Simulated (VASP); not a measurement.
# MgBr2 (P-3m1) in VASP: notebook

Aim: see how the results for MgBr2 move with the level of theory and the settings. Levels: HSEsol, PBE+ULG, PBEsol. Tasks: single point, relaxation of cell and atoms.

Program: VASP 6.6.1. These are calculated values, not measurements. Logs are shortened: lines on timing, memory, paths and dates and some standing lists are left out, and cuts for length are marked.

## 1. Starting point

It takes space group P-3m1 (No. 164, trigonal). The conventional cell has a = 3.810 Å, b = 3.810 Å, c = 6.260 Å, α = 90.00°, β = 90.00°, γ = 120.00°. Br (site symmetry 3m) is surrounded by 3 Mg at 2.70 Å. Around Mg (site symmetry -3m) lie 6 Br at 2.70 Å.

## 2. Single point, HSEsol

The input, POSCAR:

```
MgBr2
1.0
    3.8100000000      0.0000000000      0.0000000000
   -1.9050000000      3.2995567884      0.0000000000
    0.0000000000      0.0000000000      6.2600000000
Br Mg
2 1
Direct
    0.6666666667      0.3333333333      0.7500000000
    0.3333333333      0.6666666667      0.2500000000
    0.0000000000      0.0000000000      0.0000000000
```

The input, INCAR.step1:

```
SYSTEM = MgBr2
  PREC = Accurate
  ENCUT = 520
  EDIFF = 1E-5
  ISMEAR = 0
  SIGMA = 0.05
  LREAL = On
  LASPH = .True.
  NELM = 80
  ALGO = Normal
  ISIF = 2
  LWAVE = .True.
  LCHARG = .False.
  NBANDS = 15
  AMIX = 0.05
  GGA = PE
```

The input, INCAR.step2:

```
SYSTEM = MgBr2
  PREC = Accurate
  ENCUT = 520
  EDIFF = 1E-6
  ISMEAR = 0
  SIGMA = 0.05
  LREAL = On
  LASPH = .True.
  NELM = 80
  ALGO = Normal
  ISIF = 2
  LWAVE = .False.
  LCHARG = .False.
  GGA = PS
  LHFCALC = .True.
  HFSCREEN = 0.2
  PRECFOCK = Fast
  NBANDS = 15
  AMIX = 0.05
  ISTART = 1
```

The input, KPOINTS:

```
regular mesh
0
Gamma
  4 4 3
  0 0 0
```

Potentials or basis: VASP PAW PBE potentials, release 64 (Br, Mg).

On the command line:

```sh
$ cat potpaw_PBE.64/Br/POTCAR potpaw_PBE.64/Mg/POTCAR > POTCAR
$ cp INCAR.step1 INCAR
$ mpirun -np 1 vasp_std > vasp.out
$ cp INCAR.step2 INCAR
$ mpirun -np 1 vasp_std > vasp.out
```

OUTCAR:

```text
SYSTEM = MgBr2
   PREC = Accurate
   ENCUT = 520
   EDIFF = 1E-6
   ISMEAR = 0
   LREAL = On
   LASPH = .True.
   NELM = 80
   ISIF = 2
   GGA = PS
   LHFCALC = .True.
   HFSCREEN = 0.2
   PRECFOCK = Fast
   AMIX = 0.05
   ISTART = 1

 ion  position               nearest neighbor table
   1  0.667  0.333  0.750-   3 2.70   3 2.70   3 2.70
   2  0.333  0.667  0.250-   3 2.70   3 2.70   3 2.70
   3  0.000  0.000  0.000-   1 2.70   2 2.70   2 2.70   1 2.70   1 2.70   2 2.70

  LATTYP: Found a hexagonal cell.
 ALAT       =     3.8100000000
 C/A-ratio  =     1.6430446194

  Lattice vectors:

 A1 = (   3.8100000000,   0.0000000000,   0.0000000000)
 A2 = (  -1.9050000000,   3.2995567884,   0.0000000000)
 A3 = (   0.0000000000,   0.0000000000,   6.2600000000)

Analysis of symmetry for initial positions (statically):
=====================================================================
 Subroutine PRICEL returns:
 Original cell was already a primitive cell.

 Routine SETGRP: Setting up the symmetry group for a
 hexagonal supercell.

 Subroutine GETGRP returns: Found 12 space group operations
 (whereof 12 operations were pure point group operations)
 out of a pool of 24 trial point group operations.

The static configuration has the point symmetry D_3d.

Analysis of symmetry for dynamics (positions and initial velocities):
=====================================================================
 Subroutine PRICEL returns:
 Original cell was already a primitive cell.

 Routine SETGRP: Setting up the symmetry group for a
 hexagonal supercell.

 Subroutine GETGRP returns: Found 12 space group operations
 (whereof 12 operations were pure point group operations)
 out of a pool of 24 trial point group operations.

The dynamic configuration has the point symmetry D_3d.

 Subroutine INISYM returns: Found 12 space group operations
 (whereof 12 operations are pure point group operations),
 and found     1 'primitive' translations

----------------------------------------------------------------------------------------

                                     Primitive cell

  volume of cell :      78.6964

  direct lattice vectors                    reciprocal lattice vectors
     3.810000000  0.000000000  0.000000000     0.262467192  0.151535504  0.000000000
    -1.905000000  3.299556788  0.000000000     0.000000000  0.303071007  0.000000000
     0.000000000  0.000000000  6.260000000     0.000000000  0.000000000  0.159744409

  length of vectors
     3.810000000  3.810000000  6.260000000     0.303071007  0.303071007  0.159744409

  position of ions in fractional coordinates (direct lattice)
     0.666666667  0.333333333  0.750000000
     0.333333333  0.666666667  0.250000000
     0.000000000  0.000000000  0.000000000

  ion indices of the primitive-cell ions
   primitive index   ion index
                 1           1
                 2           2
                 3           3

----------------------------------------------------------------------------------------

 KPOINTS: regular mesh

Automatic generation of k-mesh.
 Grid dimensions read from file:
 generate k-points for:    4    4    3

 Generating k-lattice:

  Cartesian coordinates                     Fractional coordinates (reciprocal lattice)
     0.065616798  0.037883876  0.000000000     0.250000000 -0.000000000  0.000000000
     0.000000000  0.075767752  0.000000000     0.000000000  0.250000000  0.000000000
     0.000000000  0.000000000  0.053248136     0.000000000  0.000000000  0.333333333

  Length of vectors
     0.075767752  0.075767752  0.053248136

  Shift w.r.t. Gamma in fractional coordinates (k-lattice)
     0.000000000  0.000000000  0.000000000

 Subroutine IBZKPT returns following result:
 ===========================================

 Found      9 irreducible k-points:

 Following reciprocal coordinates:
            Coordinates               Weight
  0.000000  0.000000  0.000000      1.000000
  0.250000 -0.000000  0.000000      6.000000
  0.500000 -0.000000  0.000000      3.000000
  0.250000  0.250000  0.000000      6.000000
  0.000000  0.000000  0.333333      2.000000
  0.250000 -0.000000  0.333333      6.000000
  0.000000  0.250000  0.333333      6.000000
  0.500000 -0.000000  0.333333      6.000000
  0.250000  0.250000  0.333333     12.000000
   k-points           NKPTS =      9   k-points in BZ     NKDIM =     48   number of bands    NBANDS=     15
   number of dos      NEDOS =    301   number of ions     NIONS =      3
   total plane-waves  NPLWV =  37632
   dimension x,y,z NGX =    28 NGY =   28 NGZ =   48
   dimension x,y,z NGXF=    56 NGYF=   56 NGZF=   96
   ions per type =               2   1
   NGX,Y,Z   is equivalent  to a cutoff of  12.22, 12.22, 12.75 a.u.
   NGXF,Y,Z  is equivalent  to a cutoff of  24.44, 24.44, 25.49 a.u.
 SYSTEM =  MgBr2
   PREC   = accura    normal or accurate (medium, high low for compatibility)
   ISTART =      1    job   : 0-new  1-cont  2-samecut
   ICHARG =      0    charge: 1-file 2-atom 10-const
   ISPIN  =      1    spin polarized calculation?
   LNONCOLLINEAR =      F non collinear calculations
   LSORBIT =      F    spin-orbit coupling
   LASPH  =      T    aspherical Exc in radial PAW
   ENCUT  =  520.0 eV  38.22 Ry    6.18 a.u.   7.08  7.08 11.64*2*pi/ulx,y,z
   NELM   =     80;   NELMIN=  2; NELMDL=  0     # of ELM steps
   EDIFF  = 0.1E-05   stopping-criterion for ELM
   LREAL  =      T    real-space projection
   EDIFFG = 0.1E-04   stopping-criterion for IOM
   NSW    =      0    number of steps for IOM
   IBRION =     -1    ionic relax: 0-MD 1-quasi-New 2-CG
   NFREE  =      0    steps in history (QN), initial steepest desc. (CG)
   ISIF   =      2    stress and relaxation
   ISYM   =      3    0-nonsym 1-usesym 2-fastsym
   POTIM  = 0.5000    time-step for ionic-motion
   TEBEG  =    0.0;   TEEND  =   0.0 temperature during run
   PSTRESS=    0.0 pullay stress
   NELECT =      16.0000    total number of electrons
   NUPDOWN=      -1.0000    fix difference up-down
   EMIN   =  10.00;   EMAX   =-10.00  energy-range for DOS
   EFERMI =   0.00;   METHOD = LEGACY
   ISMEAR =     0;   SIGMA  =   0.05  broadening in eV -4-tet -1-fermi 0-gaus
   EFERMI_NEDOS =   21; number of points for ismear=-14 and -15
   IALGO  =     38    algorithm
   IMIX   =      1    mixing-type and parameters
     AMIX     =   0.05;   BMIX     =  1.00
     AMIX_MAG =   0.20;   BMIX_MAG =  1.00
  volume/ion in A,a.u.               =      26.23       177.02
  Fermi-wavevector in a.u.,A,eV,Ry     =   0.962638  1.819123 12.608148  0.926673
  Thomas-Fermi vector in A             =   2.092115
   LORBIT       =      0    0 simple, 1 ext, 2 COOP (PROOUT), +10 PAW based schemes
   GGA     = PS    functional components
   LHFCALC =     T    Hartree Fock is set to
   PRECFOCK=fast      Normal, Fast or Accurate (Low or Medium for compatibility)
   ENCUT4O =  -1.0   cutoff for four orbital integrals eV
   NKREDX  =     1    reduce k-point grid by
   NKREDY  =     1    reduce k-point grid by
   NKREDZ  =     1    reduce k-point grid by
   AEXX    =    0.2500 exact exchange contribution
   HFSCREEN=    0.2000 screening length (either q_TF or 0.3 A-1)
   HFSCREENC=   0.2000 screening length for correlation (either q_TF or 0.3 A-1)
   ENCUTFOCK=  -1.0 apply spherical cutoff to Coloumb kernel
   IVDW    =     0    specifies the selected vdW correction
   LEPSILON=     F    determine dielectric tensor
   LRPA    =     F    only Hartree local field effects (RPA)
 non-spin polarized calculation
 Gauss-broadening in eV      SIGMA  =   0.05
  energy-cutoff  :      520.00
  volume of cell :       78.70
 maximum number of plane-waves:      2140
  NGX = 16; NGY = 16; NGZ = 28

 number of electron      16.0000005 magnetization

 Free energy of the ion-electron system (eV)
  ---------------------------------------------------
  ext. energy  EPLUGINS =         0.00000000
  ---------------------------------------------------
  free energy    TOTEN  =       -11.59170220 eV

  energy without entropy =      -11.59170220  energy(sigma->0) =      -11.59170220

 E-fermi :  -0.2696     XC(G=0):  -7.2097

 val. band max:       -0.5416396978   @ k =   0.0000   0.0000   0.0000
 cond. band min:       4.7963260972   @ k =   0.0000   0.0000   0.0000
 fundamental gap:      5.3379657950
 Fermi energy:        -0.2695591014

 k-point     1 :       0.0000    0.0000    0.0000
  band No.  band energies     occupation
      1     -15.5914      2.00000
      2     -14.8753      2.00000
      3      -4.3641      2.00000
      4      -1.0220      2.00000
      5      -1.0220      2.00000
      6      -0.5998      2.00000
      7      -0.5998      2.00000
      8      -0.5416      2.00000
      9       4.7963      0.00000
     10       6.5470      0.00000
     11       9.7532      0.00000
     12       9.7532      0.00000
     13      10.2540      0.00000
     14      11.0644      0.00000
     15      11.0644      0.00000

 k-point     2 :       0.2500   -0.0000    0.0000
  band No.  band energies     occupation
      1     -15.2847      2.00000
      2     -14.7388      2.00000
      3      -3.8797      2.00000
      4      -2.7467      2.00000
      5      -2.1450      2.00000
      6      -1.5254      2.00000
      7      -0.8172      2.00000
      8      -0.7893      2.00000
      9       6.4817      0.00000
     10       7.3287      0.00000
     11       8.4960      0.00000
     12       9.5432      0.00000
     13      10.0743      0.00000
     14      10.4546      0.00000
     15      11.6566      0.00000
[... 95 lines left out ...]
      3      -4.3503      2.00000
      4      -3.8540      2.00000
      5      -1.9709      2.00000
      6      -1.7620      2.00000
      7      -1.3201      2.00000
      8      -1.2154      2.00000
      9       5.7324      0.00000
     10       6.9145      0.00000
     11       8.0147      0.00000
     12       8.8704      0.00000
     13      10.2753      0.00000
     14      11.6516      0.00000
     15      13.3416      0.00000

 k-point     9 :       0.2500    0.2500    0.3333
  band No.  band energies     occupation
      1     -14.8405      2.00000
      2     -14.6999      2.00000
      3      -3.9145      2.00000
      4      -3.4929      2.00000
      5      -2.7050      2.00000
      6      -2.2204      2.00000
      7      -1.5723      2.00000
      8      -1.0777      2.00000
      9       6.7709      0.00000
     10       7.7366      0.00000
     11       8.5262      0.00000
     12       9.8724      0.00000
     13      10.2433      0.00000
     14      10.3237      0.00000
     15      11.4315      0.00000

------------------------ aborting loop because EDIFF is reached ----------------------------------------

  FORCE on cell =-STRESS in cart. coord.  units (eV):
  Direction    XX          YY          ZZ          XY          YZ          ZX
  --------------------------------------------------------------------------------------
  -------------------------------------------------------------------------------------
  Total       -0.0046395     -0.0046395     -1.2524038     -0.0000000      0.0000000     -0.0000000
  in kB       -0.0944563     -0.0944563    -25.4976443     -0.0000000      0.0000000     -0.0000000
  external PRESSURE =      -8.5621856 kB  Pullay stress =       0.0000000 kB

 VOLUME and BASIS-vectors are now :
 -----------------------------------------------------------------------------
  energy-cutoff  :      520.00
  volume of cell :       78.70
      direct lattice vectors                 reciprocal lattice vectors
     3.810000000  0.000000000  0.000000000     0.262467192  0.151535504  0.000000000
    -1.905000000  3.299556788  0.000000000     0.000000000  0.303071007  0.000000000
     0.000000000  0.000000000  6.260000000     0.000000000  0.000000000  0.159744409

 POSITION                                       TOTAL-FORCE (eV/Angst)
 -----------------------------------------------------------------------------------
      1.90500      1.09985      4.69500        -0.000000     -0.000000      0.546767
     -0.00000      2.19970      1.56500         0.000000      0.000000     -0.546767
      0.00000      0.00000      0.00000        -0.000000      0.000000      0.000000
 -----------------------------------------------------------------------------------
    total drift:                                0.000000      0.000000      0.000000

  FREE ENERGIE OF THE ION-ELECTRON SYSTEM (eV)
  ---------------------------------------------------
  free  energy   TOTEN  =       -11.5917021969 eV

  energy  without entropy=      -11.5917021969  energy(sigma->0) =      -11.59170220
```

It took 11 min on 1 thread of Intel Xeon Platinum 8488C (Sapphire Rapids), shared host; peak memory 0.31 GiB.

These settings aren't checked as converged: the numbers below hold their error.

What came out:

```yaml
Free_energy: -11.5917 eV
Pressure: -0.9 GPa
Largest_force: 0.547 eV/Å
Band_gap_on_the_k_mesh: 5.34 eV, direct
```

Caveat: the k mesh is coarse (spacing up to 0.48 Å⁻¹), so the values aren't converged, least of all with exact exchange; the PAW data sets were made with another functional, which shifts forces and pressure a little; the cell's inner coordinates are idealised or old, which leaves forces on the atoms.

(Part 1 of 3 ends here.)
